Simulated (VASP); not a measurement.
# CaAs2Pd2 with rev-vdW-DF2: from relaxation to properties, part 4 of 6

What structure and properties does rev-vdW-DF2 give CaAs2Pd2, and how near are they to the measured ones? The start is a computed cell from the Materials Project.

VASP 6.6.1; rev-vdW-DF2; plane waves and PAW (Ca_sv, As, Pd).

So far. Step 4 (Band structure (rev-vdW-DF2)): There is no gap at this level. Step 5 (Density of states (rev-vdW-DF2)): The finer mesh and the other smearing move the Fermi level by +0.05 eV from the 7×7×7 run, a small shift, which tests the Fermi level alone. Of the states within 0.3 eV of the Fermi level, the largest shares in the PAW spheres are Pd d 39 %, As p 17 % and Pd p 6 %. The rest lies in smaller channels or between the spheres.

**6. Vibrations at Γ (rev-vdW-DF2)**

Zone-centre modes test whether the atoms sit at a minimum within this cell. IBRION = 6 takes the force constants from differences of forces between displaced cells, so the forces must be tight.

File INCAR:

```
SYSTEM = CaAs2Pd2
PREC = Accurate
ENCUT = 400
EDIFF = 1E-08
NELM = 100
ISMEAR = 1
SIGMA = 0.2
LREAL = .FALSE.
ALGO = Normal
GGA = MK
AGGAC = 0
LUSE_VDW = .TRUE.
PARAM1 = 0.1234
PARAM2 = 0.711357
ZAB_VDW = -1.8867
LASPH = .TRUE.
NBANDS = 26
LORBIT = 11
LWAVE = .FALSE.
LCHARG = .FALSE.
KPAR = 4
IBRION = 6
NFREE = 2
POTIM = 0.015
ISIF = 2
NSW = 1
```

File POSCAR:

```
CaAs2Pd2
1.0
   -2.1586138166      2.1586138166      5.1143084245
    2.1586138166     -2.1586138166      5.1143084245
    2.1586138166      2.1586138166     -5.1143084245
Ca As Pd
1 2 2
Direct
    0.0000000000      0.0000000000      0.0000000000
    0.3790456275      0.3790456275      0.0000000000
    0.6209543725      0.6209543725      0.0000000000
    0.7500000000      0.2500000000      0.5000000000
    0.2500000000      0.7500000000      0.5000000000
```

File KPOINTS:

```
Automatic mesh
0
Gamma
10 10 10
0 0 0
```

PAW data sets: Ca_sv, As and Pd (PBE family, release 64).

Launch:

```
> mpirun -np 4 vasp_std
```

The program printed:

```text
[... set-up lines as in an earlier step ...]
 entering main loop
       N       E                     dE             d eps       ncg     rms          rms(c)
DAV:   1     0.240810562836E+03    0.24081E+03   -0.16549E+04  5304   0.118E+03
DAV:   2    -0.444551708653E+01   -0.24526E+03   -0.23921E+03  5804   0.298E+02
DAV:   3    -0.156759070695E+02   -0.11230E+02   -0.11055E+02  7766   0.588E+01
DAV:   4    -0.160410180771E+02   -0.36511E+00   -0.36412E+00  8362   0.912E+00
DAV:   5    -0.160451495086E+02   -0.41314E-02   -0.41293E-02  7520   0.941E-01    0.111E+01
DAV:   6    -0.157106362801E+02    0.33451E+00   -0.34699E+00  6792   0.134E+01    0.627E+00
DAV:   7    -0.155910972680E+02    0.11954E+00   -0.78008E-01  6734   0.686E+00    0.368E+00
DAV:   8    -0.155657052324E+02    0.25392E-01   -0.76567E-02  6906   0.189E+00    0.366E-01
DAV:   9    -0.155630230106E+02    0.26822E-02   -0.15296E-02  6742   0.842E-01    0.153E-01
DAV:  10    -0.155631547047E+02   -0.13169E-03   -0.15992E-03  7124   0.250E-01    0.766E-02
DAV:  11    -0.155632053275E+02   -0.50623E-04   -0.21252E-04  6944   0.841E-02    0.192E-02
DAV:  12    -0.155632024268E+02    0.29007E-05   -0.41257E-05  6726   0.458E-02    0.690E-03
DAV:  13    -0.155632022614E+02    0.16536E-06   -0.54921E-06  6782   0.175E-02    0.223E-03
DAV:  14    -0.155632024522E+02   -0.19080E-06   -0.57420E-07  7030   0.342E-03    0.103E-03
DAV:  15    -0.155632024531E+02   -0.88994E-09   -0.17389E-07  6662   0.287E-03    0.225E-04
DAV:  16    -0.155632024395E+02    0.13633E-07   -0.12775E-08  3990   0.786E-04    0.113E-04
DAV:  17    -0.155632024318E+02    0.76843E-08   -0.10465E-09  3488   0.228E-04
   1 F= -.15563202E+02 E0= -.15563864E+02  d E =0.198483E-02
 Found     6 degrees of freedom:
 Finite differences POTIM= 0.01500 DOF=   6
 bond charge predicted
       N       E                     dE             d eps       ncg     rms          rms(c)
DAV:   1    -0.155616006023E+02    0.16018E-02   -0.49912E-01  8892   0.451E+00    0.251E-01
DAV:   2    -0.155629888467E+02   -0.13882E-02   -0.21222E-02 10162   0.796E-01    0.109E-01
DAV:   3    -0.155629293087E+02    0.59538E-04   -0.33482E-04 12912   0.842E-02    0.468E-02
DAV:   4    -0.155629155933E+02    0.13715E-04   -0.35712E-05 12410   0.273E-02    0.553E-03
DAV:   5    -0.155629154677E+02    0.12565E-06   -0.21676E-06 11910   0.867E-03    0.205E-03
DAV:   6    -0.155629154526E+02    0.15066E-07   -0.22859E-07 12290   0.223E-03    0.572E-04
DAV:   7    -0.155629154567E+02   -0.40864E-08   -0.97232E-09  8494   0.686E-04
   2 F= -.15562915E+02 E0= -.15563578E+02  d E =0.198630E-02
[... from here on, the cycles between the ionic steps are left out ...]
   3 F= -.15562915E+02 E0= -.15563577E+02  d E =0.198618E-02
   4 F= -.15562880E+02 E0= -.15563542E+02  d E =0.198706E-02
   5 F= -.15562880E+02 E0= -.15563542E+02  d E =0.198706E-02
   6 F= -.15562502E+02 E0= -.15563165E+02  d E =0.198773E-02
   7 F= -.15562502E+02 E0= -.15563165E+02  d E =0.198772E-02
   8 F= -.15562162E+02 E0= -.15562889E+02  d E =0.218016E-02
   9 F= -.15562009E+02 E0= -.15562617E+02  d E =0.182582E-02
  10 F= -.15562623E+02 E0= -.15563287E+02  d E =0.199053E-02
  11 F= -.15562623E+02 E0= -.15563287E+02  d E =0.199053E-02
  12 F= -.15562827E+02 E0= -.15563488E+02  d E =0.198320E-02
 Finite differences progress:
  Degree of freedom:   6/  6
  Displacement:        1/  2
  Total:              11/ 12
 bond charge predicted
       N       E                     dE             d eps       ncg     rms          rms(c)
DAV:   1    -0.155583441118E+02    0.44832E-02   -0.41202E+00  8992   0.868E+00    0.171E-01
DAV:   2    -0.155630760626E+02   -0.47320E-02   -0.51745E-02  9660   0.129E+00    0.129E-01
DAV:   3    -0.155629951366E+02    0.80926E-04   -0.13358E-03 11940   0.202E-01    0.965E-02
DAV:   4    -0.155628329839E+02    0.16215E-03   -0.59988E-04  9740   0.140E-01    0.261E-02
DAV:   5    -0.155628354081E+02   -0.24242E-05   -0.87418E-05 12092   0.950E-02    0.206E-02
DAV:   6    -0.155628286542E+02    0.67539E-05   -0.13088E-05 10680   0.310E-02    0.108E-02
DAV:   7    -0.155628272921E+02    0.13621E-05   -0.81510E-06 10046   0.138E-02    0.184E-03
DAV:   8    -0.155628273234E+02   -0.31364E-07   -0.34972E-07 11878   0.478E-03    0.598E-04
DAV:   9    -0.155628273210E+02    0.24170E-08   -0.48260E-08 10408   0.149E-03
  13 F= -.15562827E+02 E0= -.15563488E+02  d E =0.198318E-02
 Finite differences progress:
  Degree of freedom:   6/  6
  Displacement:        2/  2
  Total:              12/ 12
```

The job ended after 33 min (4 MPI ranks of AMD EPYC 7R43, shared host; peak memory 3.8 GiB; 2.2 h of CPU time).

OUTCAR, selected parts (step 6):

```text
   k-points           NKPTS =    102   k-points in BZ     NKDIM =    102   number of bands    NBANDS=     26

   NELECT =      40.0000    total number of electrons

 E-fermi :   6.8239

 k-point     1 :       0.0000    0.0000    0.0000
  band No.  band energies     occupation
    ...
     15       4.2327      2.00000
     16       4.6065      2.00000
     17       5.4724      2.00000
     18       5.4806      2.00000
     19       5.4944      2.00000
     20       7.2681     -0.00735
     21       7.2817     -0.00564
     22       7.6068     -0.00000
     23       8.3498     -0.00000
     24      10.1125     -0.00000
    ...

Total vdW correction in eV:      6.9336058

  Total        0.0983981     -0.0325514      0.0034483      0.0000000      0.0000000      0.0000000
  in kB        1.6538659     -0.5471204      0.0579589      0.0000000      0.0000000      0.0000000
  external PRESSURE =       0.3882348 kB  Pullay stress =       0.0000000 kB

 POSITION                                       TOTAL-FORCE (eV/Angst)
 -----------------------------------------------------------------------------------
      0.00000      0.00000      0.00000         0.000000     -0.000000     -0.014346
      0.00000      0.00000      3.87711        -0.000000      0.000000     -0.018563
      0.00000      0.00000      6.35150         0.000000     -0.000000     -0.033799
      0.00000      2.15861      2.54215        -0.000000     -0.000000      0.049937
      2.15861      0.00000      2.55715         0.000000     -0.000000      0.016771
 -----------------------------------------------------------------------------------
    total drift:                                0.000000      0.000000      0.000018

  FREE ENERGIE OF THE ION-ELECTRON SYSTEM (eV)
  ---------------------------------------------------
  free  energy   TOTEN  =       -15.5628273210 eV

  energy  without entropy=      -15.5648105026  energy(sigma->0) =      -15.56348838

Total vdW correction in eV:      6.9336049

 Eigenvectors and eigenvalues of the dynamical matrix
 ----------------------------------------------------

   1 f  =    7.201730 THz    45.249805 2PiTHz  240.223858 cm-1    29.783949 meV
             X         Y         Z           dx          dy          dz
      0.000000  0.000000  0.000000    -0.000000    0.000000   -0.000000
      0.000000  0.000000  3.877112    -0.000000   -0.000000    0.707107
      0.000000  0.000000  6.351504     0.000000   -0.000000   -0.707107
      0.000000  2.158614  2.557154    -0.000000    0.000000   -0.000000
      2.158614  0.000000  2.557154    -0.000000   -0.000000   -0.000000

   2 f  =    5.776908 THz    36.297385 2PiTHz  192.696919 cm-1    23.891362 meV
             X         Y         Z           dx          dy          dz
      0.000000  0.000000  0.000000     0.000000    0.000000    0.000000
      0.000000  0.000000  3.877112     0.017727    0.568893    0.000000
      0.000000  0.000000  6.351504    -0.017727   -0.568893   -0.000000
      0.000000  2.158614  2.557154     0.013068   -0.419376    0.000000
      2.158614  0.000000  2.557154    -0.013068    0.419376    0.000000

   3 f  =    5.776908 THz    36.297385 2PiTHz  192.696919 cm-1    23.891362 meV
             X         Y         Z           dx          dy          dz
      0.000000  0.000000  0.000000    -0.000000    0.000000    0.000000
      0.000000  0.000000  3.877112    -0.568893    0.017727   -0.000000
      0.000000  0.000000  6.351504     0.568893   -0.017727    0.000000
      0.000000  2.158614  2.557154    -0.419376   -0.013068    0.000000
      2.158614  0.000000  2.557154     0.419376    0.013068    0.000000

   4 f  =    5.451021 THz    34.249773 2PiTHz  181.826480 cm-1    22.543600 meV
             X         Y         Z           dx          dy          dz
      0.000000  0.000000  0.000000    -0.010342   -0.329339   -0.000000
      0.000000  0.000000  3.877112     0.017503    0.557395    0.000000
      0.000000  0.000000  6.351504     0.017503    0.557395   -0.000000
[...]
X         Y         Z           dx          dy          dz
      0.000000  0.000000  0.000000    -0.003036   -0.889998   -0.000000
      0.000000  0.000000  3.877112    -0.000183   -0.053695    0.000000
      0.000000  0.000000  6.351504    -0.000183   -0.053695   -0.000000
      0.000000  2.158614  2.557154     0.001084    0.317904    0.000000
      2.158614  0.000000  2.557154     0.001084    0.317904    0.000000

   9 f  =    3.944922 THz    24.786676 2PiTHz  131.588431 cm-1    16.314879 meV
             X         Y         Z           dx          dy          dz
      0.000000  0.000000  0.000000     0.889998   -0.003036    0.000000
      0.000000  0.000000  3.877112     0.053695   -0.000183   -0.000000
      0.000000  0.000000  6.351504     0.053695   -0.000183   -0.000000
      0.000000  2.158614  2.557154    -0.317904    0.001084   -0.000000
      2.158614  0.000000  2.557154    -0.317904    0.001084    0.000000

  10 f  =    2.253960 THz    14.162049 2PiTHz   75.184014 cm-1     9.321625 meV
             X         Y         Z           dx          dy          dz
      0.000000  0.000000  0.000000     0.000000   -0.000000   -0.000000
      0.000000  0.000000  3.877112     0.000000    0.000000    0.000000
      0.000000  0.000000  6.351504    -0.000000   -0.000000    0.000000
      0.000000  2.158614  2.557154    -0.000000    0.000000    0.707107
      2.158614  0.000000  2.557154     0.000000   -0.000000   -0.707107

  11 f  =    1.062210 THz     6.674060 2PiTHz   35.431500 cm-1     4.392944 meV
             X         Y         Z           dx          dy          dz
      0.000000  0.000000  0.000000     0.000000    0.000000    0.000000
      0.000000  0.000000  3.877112     0.411893   -0.079945    0.000000
      0.000000  0.000000  6.351504    -0.411893    0.079945    0.000000
      0.000000  2.158614  2.557154    -0.558742   -0.108448    0.000000
      2.158614  0.000000  2.557154     0.558742    0.108448    0.000000

  12 f  =    1.062210 THz     6.674060 2PiTHz   35.431500 cm-1     4.392944 meV
             X         Y         Z           dx          dy          dz
      0.000000  0.000000  0.000000     0.000000    0.000000    0.000000
      0.000000  0.000000  3.877112    -0.079945   -0.411893    0.000000
      0.000000  0.000000  6.351504     0.079945    0.411893    0.000000
      0.000000  2.158614  2.557154     0.108448   -0.558742    0.000000
      2.158614  0.000000  2.557154    -0.108448    0.558742    0.000000

  13 f/i=    0.001474 THz     0.009259 2PiTHz    0.049156 cm-1     0.006095 meV
             X         Y         Z           dx          dy          dz
      0.000000  0.000000  0.000000    -0.000000   -0.000000   -0.315181
      0.000000  0.000000  3.877112    -0.000000   -0.000000   -0.431442
      0.000000  0.000000  6.351504    -0.000000   -0.000000   -0.431442
      0.000000  2.158614  2.557154    -0.000000   -0.000000   -0.513992
      2.158614  0.000000  2.557154    -0.000000   -0.000000   -0.513992

  14 f/i=    0.001590 THz     0.009991 2PiTHz    0.053042 cm-1     0.006576 meV
             X         Y         Z           dx          dy          dz
      0.000000  0.000000  0.000000    -0.118169   -0.292163    0.000000
      0.000000  0.000000  3.877112    -0.161762   -0.399943    0.000000
      0.000000  0.000000  6.351504    -0.161762   -0.399943    0.000000
      0.000000  2.158614  2.557154    -0.192735   -0.476519    0.000000
      2.158614  0.000000  2.557154    -0.192735   -0.476519    0.000000

  15 f/i=    0.001590 THz     0.009991 2PiTHz    0.053042 cm-1     0.006576 meV
             X         Y         Z           dx          dy          dz
      0.000000  0.000000  0.000000     0.292163   -0.118169   -0.000000
      0.000000  0.000000  3.877112     0.399943   -0.161762   -0.000000
      0.000000  0.000000  6.351504     0.399943   -0.161762   -0.000000
      0.000000  2.158614  2.557154     0.476519   -0.192735   -0.000000
      2.158614  0.000000  2.557154     0.476519   -0.192735   -0.000000

 ELASTIC MODULI CONTR FROM IONIC RELAXATION (kBar)
 Direction    XX          YY          ZZ          XY          YZ          ZX
 --------------------------------------------------------------------------------
 XX        -490.7670     88.1590     83.9478      0.0000     -0.0000     -0.0000
 YY          88.1590   -490.7670     83.9478      0.0000      0.0000      0.0000
 ZZ          83.9478     83.9478    -35.0079      0.0000      0.0000     -0.0000
 XY           0.0000      0.0000      0.0000      0.0000      0.0000      0.0000
 YZ          -0.0000      0.0000      0.0000      0.0000   -184.3675      0.0000
 ZX          -0.0000      0.0000     -0.0000      0.0000      0.0000   -184.3675
 --------------------------------------------------------------------------------

[... 6 parts as in an earlier step ...]

[... 10 further parts left out ...]
```

The last energy, forces, stress and levels in OUTCAR belong to the last displaced cell, not to the cell of POSCAR.

This step gave:

```yaml
bands: 26
irreducible_k_points: 102
pressure_of_the_cell: 0.03544 GPa
largest_force_of_the_cell: 0.007162 eV/Å
```

The modes at Γ (shares of kinetic energy by element, %):

```
mode  frequency (cm⁻¹)  symmetry  Ca %  As %  Pd %
   1              -0.1  acoustic    10    37    53
   2              -0.1  acoustic    10    37    53
   3               0.0  acoustic    10    37    53
   4              35.4        Eg     0    35    65
   5              35.4        Eg     0    35    65
   6              75.2        Bg     0     0   100
   7             131.6        Eu    79     1    20
   8             131.6        Eu    79     1    20
   9             145.1       A2u    75    25     0
  10             155.3       A2u    15    38    47
  11             181.8        Eu    11    62    27
  12             181.8        Eu    11    62    27
  13             192.7        Eg     0    65    35
  14             192.7        Eg     0    65    35
  15             240.2       A1g     0   100     0
```

Displacements in mode 4 (35.4 cm⁻¹), the largest set to 1:
```
Ca1  0.00  0.00  0.00
As2 -0.17 -0.88  0.00
As3  0.17  0.88  0.00
Pd4  0.19 -1.00  0.00
Pd5 -0.19  1.00  0.00
```

Displacements in mode 15 (240.2 cm⁻¹), the largest set to 1:
```
Ca1  0.00  0.00  0.00
As2  0.00  0.00  1.00
As3  0.00  0.00 -1.00
Pd4  0.00  0.00  0.00
Pd5  0.00  0.00  0.00
```

The three acoustic modes lie within 0.1 cm⁻¹ of zero, and all others are real. By the characters of their eigenvectors the optical modes sort into (cm⁻¹) Raman active: Eg 35, Bg 75, Eg 193, A1g 240; infrared active: Eu 132, A2u 145, A2u 155, Eu 182. B labels carry no number here, since it depends on the setting of the axes. With a centre of inversion no mode is active in both.

**7. Volume scan with rev-vdW-DF2**

An equation of state needs energies on both sides of the minimum, all on one mesh and cutoff.

INCAR, as its differences from that of step 6:

```diff
@@ -3,3 +3,3 @@
 ENCUT = 400
-EDIFF = 1E-08
+EDIFF = 1E-06
 NELM = 100
@@ -21,6 +21,2 @@
 KPAR = 4
-IBRION = 6
-NFREE = 2
-POTIM = 0.015
 ISIF = 2
-NSW = 1
```

POSCAR, as its differences from that of step 6:

```diff
@@ -2,5 +2,5 @@
 1.0
-   -2.1586138166      2.1586138166      5.1143084245
-    2.1586138166     -2.1586138166      5.1143084245
-    2.1586138166      2.1586138166     -5.1143084245
+   -2.1145481088      2.1145481088      5.0099054883
+    2.1145481088     -2.1145481088      5.0099054883
+    2.1145481088      2.1145481088     -5.0099054883
 Ca As Pd
```

File KPOINTS:

```
Automatic mesh
0
Gamma
7 7 7
0 0 0
```

Launch:

```
> mpirun -np 4 vasp_std
```

The program printed:

```text
[... set-up lines as in an earlier step ...]
 entering main loop
       N       E                     dE             d eps       ncg     rms          rms(c)
DAV:   1     0.248525481857E+03    0.24853E+03   -0.16759E+04  2080   0.119E+03
DAV:   2    -0.401274830034E+01   -0.25254E+03   -0.24677E+03  2276   0.304E+02
DAV:   3    -0.156679793920E+02   -0.11655E+02   -0.11426E+02  2986   0.605E+01
DAV:   4    -0.160455224324E+02   -0.37754E+00   -0.37666E+00  3262   0.941E+00
DAV:   5    -0.160494172924E+02   -0.38949E-02   -0.38931E-02  2920   0.934E-01    0.129E+01
DAV:   6    -0.156151097824E+02    0.43431E+00   -0.43120E+00  2662   0.149E+01    0.718E+00
DAV:   7    -0.154822577963E+02    0.13285E+00   -0.90005E-01  2638   0.749E+00    0.420E+00
DAV:   8    -0.154515895645E+02    0.30668E-01   -0.72917E-02  2526   0.190E+00    0.406E-01
DAV:   9    -0.154485850861E+02    0.30045E-02   -0.15416E-02  2616   0.871E-01    0.161E-01
DAV:  10    -0.154487096328E+02   -0.12455E-03   -0.15766E-03  2752   0.239E-01    0.817E-02
DAV:  11    -0.154487492184E+02   -0.39586E-04   -0.21259E-04  2760   0.868E-02    0.191E-02
DAV:  12    -0.154487449490E+02    0.42694E-05   -0.43183E-05  2648   0.488E-02    0.705E-03
DAV:  13    -0.154487447781E+02    0.17096E-06   -0.47671E-06  2506   0.168E-02
   1 F= -.15448745E+02 E0= -.15451207E+02  d E =0.738747E-02
```

The job ended after 93 s (4 MPI ranks; peak memory 2.4 GiB; 6.1 min of CPU time).

OUTCAR, selected parts (step 7):

```text
   ENCUT  =  400.0 eV  29.40 Ry    5.42 a.u.   9.51  9.51  9.51*2*pi/ulx,y,z

   NELECT =      40.0000    total number of electrons

 E-fermi :   7.5016

 k-point     1 :       0.0000    0.0000    0.0000
  band No.  band energies     occupation
    ...
     15       4.7757      2.00000
     16       5.1426      2.00000
     17       6.0490      2.00000
     18       6.0490      2.00000
     19       6.1240      2.00000
     20       8.0175     -0.00161
     21       8.0175     -0.00161
     22       8.1881     -0.00001
     23       9.3288     -0.00000
     24      10.9148     -0.00000
    ...

Total vdW correction in eV:      6.7453171

  Total        4.1044817      4.1044817      3.8564156      0.0000000     -0.0000000      0.0000000
  in kB       73.3912427     73.3912427     68.9556324      0.0000000     -0.0000000      0.0000000
  external PRESSURE =      71.9127059 kB  Pullay stress =       0.0000000 kB

 POSITION                                       TOTAL-FORCE (eV/Angst)
 -----------------------------------------------------------------------------------
      0.00000      0.00000      0.00000         0.000000      0.000000     -0.000000
      0.00000      0.00000      3.79797        -0.000000     -0.000000      0.367512
      0.00000      0.00000      6.22185        -0.000000     -0.000000     -0.367512
      0.00000      2.11455      2.50495         0.000000      0.000000      0.000000
      2.11455      0.00000      2.50495         0.000000      0.000000      0.000000
 -----------------------------------------------------------------------------------
    total drift:                                0.000000     -0.000000     -0.000000

  FREE ENERGIE OF THE ION-ELECTRON SYSTEM (eV)
  ---------------------------------------------------
  free  energy   TOTEN  =       -15.4487447781 eV

  energy  without entropy=      -15.4561322433  energy(sigma->0) =      -15.45120727

Total vdW correction in eV:      6.7452733

[... 3 parts as in an earlier step ...]

[... 13 further parts left out ...]
```

The scan keeps the cell's shape and the fractional positions fixed.

Numbers from this step:

```
irreducible k-points    : 40
free energy (TOTEN)     : -15.45 eV
energy at zero smearing : -15.45 eV
Fermi energy            : 7.502 eV
pressure                : 7.191 GPa
```

Force by atom:

```
atom  x (eV/Å)  y (eV/Å)  z (eV/Å)   size
 Ca1     0.000     0.000     0.000  0.000
 As2     0.000     0.000     0.368  0.368
 As3     0.000     0.000    -0.368  0.368
 Pd4     0.000     0.000     0.000  0.000
 Pd5     0.000     0.000     0.000  0.000
```

The pressure here is 7.19 GPa.

[end of part 4 of 6]

[Lines on the potential files, build, host, timing and source positions are cut from VASP's logs without a mark.]

[Logs are printed without paths, hosts, clocks, repeated set-up lines and the standing remarks that a program may print on its own settings, such as how far it seeks lower states.]

[Hosts, paths, dates, database ids (printed as entryN), source tags and the programs' standing remarks are cut or masked in the printed files.]

[A measured line is paired with the nearest computed mode of its activity, which favours agreement.]

[In band tables of VASP the shares of atoms and orbitals are scaled to a sum of 1 inside the atoms' spheres.]
